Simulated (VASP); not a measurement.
# In with rev-vdW-DF2: from relaxation to properties, part 2 of 3

Wanted: the relaxed cell of In and its properties. The start is a cell from a database of measured crystal structures.

VASP 6.6.1; rev-vdW-DF2; plane waves and PAW (In_d).

Still holding for the runs below: This run has no spin polarisation. Its electron count is odd, so without a moment it is a metal by construction. The k-mesh is coarse for a metal.

So far. Step 2 (Full relaxation (rev-vdW-DF2)): It ends with forces that vanish by symmetry and a pressure of 0.01 GPa. The volume lies +2.0 % from that of the database's start. The relaxed cell has a = 3.346, c = 4.761 Å (conventional setting).

**3. Second relaxation**

A relaxation keeps the plane waves of the cell it began with, so it is repeated from the new cell, on a basis made for it. The mesh changes with the cell too.

INCAR reads:

```
SYSTEM = In
PREC = Accurate
ENCUT = 400
EDIFF = 1E-06
NELM = 100
ISMEAR = 1
SIGMA = 0.2
LREAL = .FALSE.
ALGO = Normal
GGA = MK
AGGAC = 0
LUSE_VDW = .TRUE.
PARAM1 = 0.1234
PARAM2 = 0.711357
ZAB_VDW = -1.8867
LASPH = .TRUE.
NBANDS = 12
LORBIT = 11
LWAVE = .FALSE.
LCHARG = .FALSE.
KPAR = 2
IBRION = 2
NSW = 60
ISIF = 3
EDIFFG = -0.01
```

POSCAR reads:

```
In
1.0
   -1.6731500825      1.6731500825      2.3803609473
    1.6731500825     -1.6731500825      2.3803609473
    1.6731500825      1.6731500825     -2.3803609473
In
1
Direct
    0.0000000000      0.0000000000      0.0000000000
```

KPOINTS reads:

```
Automatic mesh
0
Gamma
9 9 9
0 0 0
```

Potentials, in the order of the species: In_d (PBE family, release 64).

Launch:

```bash
mpirun -np 2 vasp_std
```

What it wrote:

```text
[banner, memory and clock lines left out]
running    2 mpi-ranks, on    1 nodes
 distrk:  each k-point on    1 cores,    2 groups
 distr:  one band on    1 cores,    1 groups

 POSCAR found type information on POSCAR In
 POSCAR found :  1 types and       1 ions
 [... a notice as in an earlier step ...]

 [... a notice as in an earlier step ...]

 LDA part: xc-table for (Slater+PW92), standard interpolation
 POSCAR, INCAR and KPOINTS ok, starting setup
 FFT: planning ... GRIDC
 FFT: planning ... GRID_SOFT
 FFT: planning ... GRID
 WAVECAR not read
 entering main loop
       N       E                     dE             d eps       ncg     rms          rms(c)
DAV:   1     0.732769626188E+02    0.73277E+02   -0.54042E+03  1856   0.114E+03
DAV:   2     0.352968887041E+01   -0.69747E+02   -0.68194E+02  1864   0.261E+02
DAV:   3     0.281811141647E+00   -0.32479E+01   -0.32394E+01  2132   0.594E+01
DAV:   4     0.211323534580E+00   -0.70488E-01   -0.70471E-01  2348   0.852E+00
DAV:   5     0.208571671430E+00   -0.27519E-02   -0.27517E-02  2468   0.151E+00    0.200E+00
DAV:   6     0.232827707943E+00    0.24256E-01   -0.38686E-02  2316   0.398E+00    0.981E-01
DAV:   7     0.237495475601E+00    0.46678E-02   -0.10916E-02  2512   0.191E+00    0.251E-01
DAV:   8     0.237875964185E+00    0.38049E-03   -0.76026E-04  2224   0.467E-01    0.278E-02
DAV:   9     0.237871428123E+00   -0.45361E-05   -0.13018E-05  2588   0.499E-02    0.159E-02
DAV:  10     0.237869097208E+00   -0.23309E-05   -0.25553E-06  2096   0.139E-02    0.180E-03
DAV:  11     0.237869068048E+00   -0.29160E-07   -0.44900E-08  1308   0.294E-03
   1 F= 0.23786907E+00 E0= 0.23898119E+00  d E =0.237869E+00
 curvature:   0.00 expect dE= 0.000E+00 dE for cont linesearch  0.000E+00
 trial: gam= 0.00000 g(F)=  0.169E-61 g(S)=  0.170E-02 ort = 0.000E+00 (trialstep = 0.100E+01)
 search vector abs. value=  0.170E-02
 bond charge predicted
       N       E                     dE             d eps       ncg     rms          rms(c)
DAV:   1     0.200230510438E+00   -0.37639E-01   -0.82487E-01  2280   0.192E+01    0.111E+00
DAV:   2     0.232249589424E+00    0.32019E-01   -0.61866E-02  2224   0.525E+00    0.406E-01
DAV:   3     0.236692229649E+00    0.44426E-02   -0.13486E-02  2700   0.235E+00    0.124E-01
DAV:   4     0.236868422893E+00    0.17619E-03   -0.37401E-04  2100   0.203E-01    0.602E-02
DAV:   5     0.236921107484E+00    0.52685E-04   -0.74620E-05  2164   0.700E-02    0.180E-02
DAV:   6     0.236919533419E+00   -0.15741E-05   -0.69400E-06  2356   0.229E-02    0.360E-03
DAV:   7     0.236919618178E+00    0.84759E-07   -0.24559E-07  1372   0.779E-03
   2 F= 0.23691962E+00 E0= 0.23804310E+00  d E =-.949450E-03
[... from here on, the cycles between the ionic steps are left out ...]
   3 F= 0.23691135E+00 E0= 0.23803621E+00  d E =-.957715E-03
   4 F= 0.23692911E+00 E0= 0.23805724E+00  d E =-.939960E-03
   5 F= 0.23691164E+00 E0= 0.23803736E+00  d E =-.957428E-03
   6 F= 0.23679757E+00 E0= 0.23787472E+00  d E =-.114070E-03
   7 F= 0.23633808E+00 E0= 0.23721387E+00  d E =-.573558E-03
   8 F= 0.23521109E+00 E0= 0.23554370E+00  d E =-.170055E-02
   9 F= 0.23500534E+00 E0= 0.23488392E+00  d E =-.190630E-02
  10 F= 0.23453613E+00 E0= 0.23443721E+00  d E =-.237551E-02
  11 F= 0.23448143E+00 E0= 0.23429924E+00  d E =-.243021E-02
  12 F= 0.23439439E+00 E0= 0.23418452E+00  d E =-.870339E-04
  13 F= 0.23439278E+00 E0= 0.23418093E+00  d E =-.886490E-04
  14 F= 0.23438985E+00 E0= 0.23417755E+00  d E =-.915750E-04
  15 F= 0.23439002E+00 E0= 0.23417831E+00  d E =-.914045E-04
  16 F= 0.23434322E+00 E0= 0.23413468E+00  d E =-.467972E-04
 trial-energy change:   -0.000047  1 .order   -0.000049   -0.000058   -0.000040
 step:   1.6234(harm=  1.6234)  dis= 0.00000  next Energy=     0.234298 (dE=-0.920E-04)
 bond charge predicted
       N       E                     dE             d eps       ncg     rms          rms(c)
DAV:   1     0.232735897893E+00   -0.16074E-02   -0.41926E-02  2276   0.344E+00    0.233E-01
DAV:   2     0.234003379042E+00    0.12675E-02   -0.24409E-03  2204   0.101E+00    0.103E-01
DAV:   3     0.234297598135E+00    0.29422E-03   -0.55785E-04  2632   0.515E-01    0.366E-02
DAV:   4     0.234318745898E+00    0.21148E-04   -0.45156E-05  2124   0.124E-01    0.112E-02
DAV:   5     0.234318409633E+00   -0.33626E-06   -0.65946E-06  2504   0.288E-02
  17 F= 0.23431841E+00 E0= 0.23412805E+00  d E =-.716125E-04
 curvature:  -1.00 expect dE=-0.470E-05 dE for cont linesearch -0.120E-05
 trial: gam= 0.05148 g(F)=  0.375E-62 g(S)=  0.469E-05 ort =-0.129E-04 (trialstep = 0.736E+00)
 search vector abs. value=  0.373E-05
 reached required accuracy - stopping structural energy minimisation
```

Elapsed: 2.5 min, on 2 MPI ranks of Intel Xeon 6975P-C (Granite Rapids), shared host; peak memory 0.54 GiB.

OUTCAR, selected parts (step 3):

```text
  LATTYP: Found a body centered tetragonal cell.
 ALAT       =     3.3463001650
 C/A-ratio  =     1.4226822640

The static configuration has the point symmetry D_4h.

 Found     75 irreducible k-points:

   k-points           NKPTS =     75   k-points in BZ     NKDIM =     75   number of bands    NBANDS=     12

   ENCUT  =  400.0 eV  29.40 Ry    5.42 a.u.   5.47  5.47  5.47*2*pi/ulx,y,z

   NELECT =      13.0000    total number of electrons

 E-fermi :   7.0616

 k-point     1 :       0.0000    0.0000    0.0000
  band No.  band energies     occupation
    ...
      2      -7.4885      2.00000
      3      -7.4885      2.00000
      4      -7.3946      2.00000
      5      -7.3159      2.00000
      6      -2.2799      2.00000
      7      17.2246      0.00000
      8      17.2246      0.00000
      9      17.3425      0.00000
     10      18.7066      0.00000
     11      20.8081      0.00000
    ...

 k-point     2 :       0.1111   -0.0000    0.0000
  band No.  band energies     occupation
    ...
      2      -7.4878      2.00000
      3      -7.4711      2.00000
      4      -7.3905      2.00000
      5      -7.3209      2.00000
      6      -2.0157      2.00000
      7      14.6944      0.00000
      8      16.7739      0.00000
      9      16.9144      0.00000
     10      18.4030      0.00000
     11      21.3523      0.00000
    ...

Total vdW correction in eV:      2.2149820

  Total       -0.0061713     -0.0061713      0.0045797     -0.0000000     -0.0000000     -0.0000000
  in kB       -0.3665087     -0.3665087      0.2719857     -0.0000000     -0.0000000     -0.0000000
  external PRESSURE =      -0.1536772 kB  Pullay stress =       0.0000000 kB

  energy-cutoff  :      400.00
  volume of cell :       26.98
      direct lattice vectors                 reciprocal lattice vectors
    -1.651949391  1.651949391  2.471419918     0.000000000  0.302672711  0.202312847
     1.651949391 -1.651949391  2.471419918     0.302672711  0.000000000  0.202312847
     1.651949391  1.651949391 -2.471419918     0.302672711  0.302672711  0.000000000

 POSITION                                       TOTAL-FORCE (eV/Angst)
 -----------------------------------------------------------------------------------
      0.00000      0.00000      0.00000        -0.000000      0.000000     -0.000000
 -----------------------------------------------------------------------------------
    total drift:                                0.000000      0.000000     -0.000000

  FREE ENERGIE OF THE ION-ELECTRON SYSTEM (eV)
  ---------------------------------------------------
  free  energy   TOTEN  =         0.2343184096 eV

  energy  without entropy=        0.2337473190  energy(sigma->0) =        0.23412805

Total vdW correction in eV:      2.2149951

 total charge
# of ion       s       p       d       tot
------------------------------------------
    1        1.015   0.477   9.847  11.338

[... 4 parts as in an earlier step ...]

[... 6 further parts left out ...]
```

CONTCAR:

```
In
   1.00000000000000
    -1.6519493907344796    1.6519493907344791    2.4714199180287397
     1.6519493907344791   -1.6519493907344796    2.4714199180287397
     1.6519493907344796    1.6519493907344796   -2.4714199180287397
  In
     1
Direct
     0.0000000000000000    0.0000000000000000    0.0000000000000000
```

Relaxation path:

```csv
step,energy less that of the first step (eV),largest force (eV/Å),pressure (GPa),volume (Å³)
1,0.0000,0.0000,0.64,26.65
2,-0.0009,0.0000,0.03,27.07
3,-0.0010,0.0000,-0.01,27.10
4,-0.0009,0.0000,-0.13,27.17
5,-0.0010,0.0000,-0.06,27.12
6,-0.0011,0.0000,-0.04,27.12
7,-0.0015,0.0000,-0.09,27.14
8,-0.0027,0.0000,-0.15,27.16
9,-0.0029,0.0000,-0.32,27.20
10,-0.0033,0.0000,-0.26,27.18
11,-0.0034,0.0000,-0.28,27.18
12,-0.0035,0.0000,-0.19,27.10
13,-0.0035,0.0000,-0.12,27.06
14,-0.0035,0.0000,-0.12,27.07
15,-0.0035,0.0000,-0.14,27.08
16,-0.0035,0.0000,-0.11,27.05
17,-0.0036,0.0000,-0.02,26.98
```

```
conventional cell, symmetrised  before  after  change
                         a (Å)   3.346  3.304  -1.3 %
                         b (Å)   3.346  3.304  -1.3 %
                         c (Å)   4.761  4.943  +3.8 %
              volume (Å³/atom)   26.65  26.98  +1.2 %
```

The relaxed structure:

```xyz
1
Lattice="-1.6519 1.6519 2.4714 1.6519 -1.6519 2.4714 1.6519 1.6519 -2.4714" Properties=species:S:1:pos:R:3 pbc="T T T"
In    0.0000    0.0000    0.0000
```

Numbers from this step:

```yaml
irreducible_k_points: 75
free_energy_toten: 0.2343 eV
energy_at_zero_smearing: 0.2341 eV
fermi_energy: 7.062 eV
pressure: -0.01537 GPa
scf_cycles_over_all_ionic_steps: 99
```

It ends with forces that vanish by symmetry and a pressure of -0.02 GPa.

**4. Density, ELF and potential (rev-vdW-DF2)**

A single point on the relaxed cell gives a clean self-consistent state, with density, ELF and potential written out.

INCAR, as its differences from that of step 3:

```diff
@@ -19,7 +19,5 @@
 LWAVE = .FALSE.
-LCHARG = .FALSE.
-KPAR = 2
-IBRION = 2
-NSW = 60
-ISIF = 3
-EDIFFG = -0.01
+LCHARG = .TRUE.
+ISIF = 2
+LELF = .TRUE.
+LVHAR = .TRUE.
```

POSCAR reads:

```
In
1.0
   -1.6519493907      1.6519493907      2.4714199180
    1.6519493907     -1.6519493907      2.4714199180
    1.6519493907      1.6519493907     -2.4714199180
In
1
Direct
    0.0000000000      0.0000000000      0.0000000000
```

KPOINTS is that of step 3.

Launch:

```bash
mpirun -np 2 vasp_std
```

What it wrote:

```text
[banner, memory and clock lines left out]
running    2 mpi-ranks, on    1 nodes
 distrk:  each k-point on    2 cores,    1 groups
 distr:  one band on    1 cores,    2 groups

 POSCAR found type information on POSCAR In
 POSCAR found :  1 types and       1 ions
 [... a notice as in an earlier step ...]

 [... a notice as in an earlier step ...]

 LDA part: xc-table for (Slater+PW92), standard interpolation
 POSCAR, INCAR and KPOINTS ok, starting setup
 FFT: planning ... GRIDC
 FFT: planning ... GRID_SOFT
 FFT: planning ... GRID
 WAVECAR not read
 entering main loop
       N       E                     dE             d eps       ncg     rms          rms(c)
DAV:   1     0.740207106171E+02    0.74021E+02   -0.54155E+03  1856   0.113E+03
DAV:   2     0.352418678506E+01   -0.70497E+02   -0.68860E+02  1884   0.263E+02
DAV:   3     0.281954569608E+00   -0.32422E+01   -0.32336E+01  2184   0.593E+01
DAV:   4     0.208161756297E+00   -0.73793E-01   -0.73770E-01  2308   0.882E+00
DAV:   5     0.205173021842E+00   -0.29887E-02   -0.29886E-02  2452   0.152E+00    0.194E+00
DAV:   6     0.228993964943E+00    0.23821E-01   -0.38345E-02  2292   0.393E+00    0.954E-01
DAV:   7     0.233513120304E+00    0.45192E-02   -0.10779E-02  2472   0.189E+00    0.244E-01
DAV:   8     0.233869685045E+00    0.35656E-03   -0.76905E-04  2212   0.466E-01    0.259E-02
DAV:   9     0.233864172972E+00   -0.55121E-05   -0.14870E-05  2648   0.504E-02    0.162E-02
DAV:  10     0.233862029623E+00   -0.21433E-05   -0.24179E-06  2040   0.135E-02    0.172E-03
DAV:  11     0.233862004744E+00   -0.24880E-07   -0.33263E-08  1276   0.224E-03
   1 F= 0.23386200E+00 E0= 0.23367167E+00  d E =0.570996E-03
```

It took 8.2 s on 2 MPI ranks; peak memory 0.43 GiB; 15 s of CPU time.

OUTCAR, selected parts (step 4):

```text
  LATTYP: Found a body centered tetragonal cell.
 ALAT       =     3.3038987814
 C/A-ratio  =     1.4960627317

The static configuration has the point symmetry D_4h.

 Found     75 irreducible k-points:

   ENCUT  =  400.0 eV  29.40 Ry    5.42 a.u.   5.55  5.55  5.55*2*pi/ulx,y,z

   NELECT =      13.0000    total number of electrons

 E-fermi :   7.0616

 k-point     1 :       0.0000    0.0000    0.0000
  band No.  band energies     occupation
    ...
      2      -7.4890      2.00000
      3      -7.4890      2.00000
      4      -7.3951      2.00000
      5      -7.3165      2.00000
      6      -2.2800      2.00000
      7      17.2247      0.00000
      8      17.2247      0.00000
      9      17.3426      0.00000
     10      18.7065      0.00000
     11      20.8081      0.00000
    ...

 k-point     2 :       0.1111    0.0000   -0.0000
  band No.  band energies     occupation
    ...
      2      -7.4883      2.00000
      3      -7.4717      2.00000
      4      -7.3911      2.00000
      5      -7.3216      2.00000
      6      -2.0157      2.00000
      7      14.6943      0.00000
      8      16.7739      0.00000
      9      16.9144      0.00000
     10      18.4029      0.00000
     11      21.3522      0.00000
    ...

Total vdW correction in eV:      2.2149854

  Total       -0.0035923     -0.0035923      0.0225810      0.0000000      0.0000000      0.0000000
  in kB       -0.2133476     -0.2133476      1.3410768      0.0000000      0.0000000      0.0000000
  external PRESSURE =       0.3047939 kB  Pullay stress =       0.0000000 kB

 POSITION                                       TOTAL-FORCE (eV/Angst)
 -----------------------------------------------------------------------------------
      0.00000      0.00000      0.00000         0.000000      0.000000      0.000000
 -----------------------------------------------------------------------------------
    total drift:                               -0.000000      0.000000     -0.000000

  FREE ENERGIE OF THE ION-ELECTRON SYSTEM (eV)
  ---------------------------------------------------
  free  energy   TOTEN  =         0.2338620047 eV

  energy  without entropy=        0.2332910085  energy(sigma->0) =        0.23367167

Total vdW correction in eV:      2.2149854

 total charge
# of ion       s       p       d       tot
------------------------------------------
    1        1.014   0.477   9.847  11.338

[... 5 parts as in an earlier step ...]

[... 6 further parts left out ...]
```

Numbers from this step:

```yaml
scf_cycles: 11
free_energy_toten: 0.2339 eV
energy_at_zero_smearing: 0.2337 eV
pressure: 0.03048 GPa
```

Valence electrons inside each PAW sphere by angular momentum. Sphere charges, by row:

```
atom  s (e)  p (e)  d (e)  tot (e)
 In1  1.014  0.477  9.847    11.34
```

ELF in the ac plane of the conventional cell at fractional y = 0.000, with atoms of In within 0.2 Å of it. It is the smooth field of the valence electrons, not physical close to the nuclei.

Ten even steps from '_' (0.04) to '@' (0.34), each cell a mean:
```
..__--%%@@%%%%%%%%%%@@##..__
..::++@@@@%%%%##%%%%@@%%==..
**##@@@@%%##########%%@@@@##
@@@@@@%%######**######%%@@@@
##########**********########
****************************
======++++**********++++====
::----==++**######**++==--::
..::--==**####%%##**++==::::
....--==**####%%####++==::..
..::--==**####%%####++==::..
::::--==**########**++==--::
======++++****##****++======
****++++++************++++**
########************########
@@%%%%######******######%%@@
%%%%@@@@############%%@@@@%%
::==##@@%%##%%##%%%%@@@@**--
____--%%@@%%%%%%%%%%@@##::__
**__::##@@%%%%%%%%%%@@**____
```
Columns run along a (3.3 Å), rows up along c (4.9 Å), edges of the conventional cell, whose origin can differ from the input's. Atoms in or near the plane, at fractional coordinates: In at (0.00, 0.00).

Electrostatic potential energy in the ac plane of the conventional cell at fractional y = 0.000, with atoms of In within 0.2 Å of it. With pseudopotentials it is smooth inside the atoms' cores, unlike the true potential.

Values in eV, 20 rows by 14 columns, each cell a mean:
```
-89 -87 -69 -41 -15  -2   0   1  -1  -5 -22 -50 -77 -88
-81 -74 -54 -30 -10  -1   0   1   0  -3 -14 -37 -62 -76
-49 -43 -28 -13  -3   0   1   2   1  -1  -5 -17 -34 -45
-22 -18 -10  -3  -1   1   2   2   2   0  -1  -5 -13 -19
 -3  -2  -1   0   1   2   2   2   2   2   1   0  -1  -2
  0   0   1   1   2   2   2   2   2   2   2   1   1   0
  2   2   2   2   2   2   2   2   2   2   2   2   2   2
  3   3   3   2   2   2   1   1   1   2   2   2   3   3
  3   3   3   2   2   1   1   1   1   1   2   2   3   3
  3   3   3   2   2   1   1   1   1   1   2   2   3   3
  3   3   3   2   2   1   1   1   1   1   2   2   3   3
  3   3   3   2   2   1   1   1   1   2   2   2   3   3
  2   2   2   2   2   2   2   2   2   2   2   2   2   2
  1   1   1   2   2   2   2   2   2   2   2   2   1   1
 -2  -1  -1   0   1   2   2   2   2   2   1   0  -1  -2
-11  -9  -4  -1   0   1   2   2   2   1   0  -2  -6 -10
-42 -36 -23  -9  -2   0   1   2   1  -1  -3 -13 -28 -38
-70 -63 -44 -23  -6  -1   1   1   0  -2 -10 -29 -51 -65
-89 -85 -66 -39 -14  -2   0   1   0  -4 -20 -47 -74 -87
-89 -89 -73 -45 -18  -2   0   0  -1  -5 -25 -54 -81 -89
```
Columns run along a (3.3 Å; values clipped at the 3rd and 97th percentile), rows up along c (4.9 Å), edges of the conventional cell, whose origin can differ from the input's. Atoms in or near the plane, at fractional coordinates: In at (0.00, 0.00).

Valence density in the ac plane of the conventional cell at fractional y = 0.000, with atoms of In within 0.2 Å of it. It is the smooth field of the valence electrons, not physical close to the nuclei.

Values in e/Å³, 20 rows by 14 columns, each cell a mean:
```
10  8  4  2  1  0  0  0  0  0  1  2  5  8
 6  5  3  1  0  0  0  0  0  0  0  1  3  5
 2  2  1  0  0  0  0  0  0  0  0  1  1  2
 1  1  0  0  0  0  0  0  0  0  0  0  0  1
 0  0  0  0  0  0  0  0  0  0  0  0  0  0
 0  0  0  0  0  0  0  0  0  0  0  0  0  0
 0  0  0  0  0  0  0  0  0  0  0  0  0  0
 0  0  0  0  0  0  0  0  0  0  0  0  0  0
 0  0  0  0  0  0  0  0  0  0  0  0  0  0
 0  0  0  0  0  0  0  0  0  0  0  0  0  0
 0  0  0  0  0  0  0  0  0  0  0  0  0  0
 0  0  0  0  0  0  0  0  0  0  0  0  0  0
 0  0  0  0  0  0  0  0  0  0  0  0  0  0
 0  0  0  0  0  0  0  0  0  0  0  0  0  0
 0  0  0  0  0  0  0  0  0  0  0  0  0  0
 0  0  0  0  0  0  0  0  0  0  0  0  0  0
 2  1  1  0  0  0  0  0  0  0  0  0  1  1
 4  3  2  1  0  0  0  0  0  0  0  1  2  4
 9  7  4  1  0  0  0  0  0  0  1  2  5  8
11  9  5  2  1  0  0  0  0  0  1  2  6 10
```
Columns run along a (3.3 Å), rows up along c (4.9 Å), edges of the conventional cell, whose origin can differ from the input's. Atoms in or near the plane, at fractional coordinates: In at (0.00, 0.00).

In this run the pressure is 0.03 GPa, small enough to go on.

(Continued in part 3 of 3.)

[Lines on the potential files, build, host, timing and source positions are cut from VASP's logs without a mark.]

[Logs are printed without paths, hosts, clocks, repeated set-up lines and the standing remarks that a program may print on its own settings, such as how far it seeks lower states.]

[Hosts, paths, dates, database ids (printed as entryN), source tags and the programs' standing remarks are cut or masked in the printed files.]

[A measured line is paired with the nearest computed mode of its activity, which favours agreement.]

[In band tables of VASP the shares of atoms and orbitals are scaled to a sum of 1 inside the atoms' spheres.]
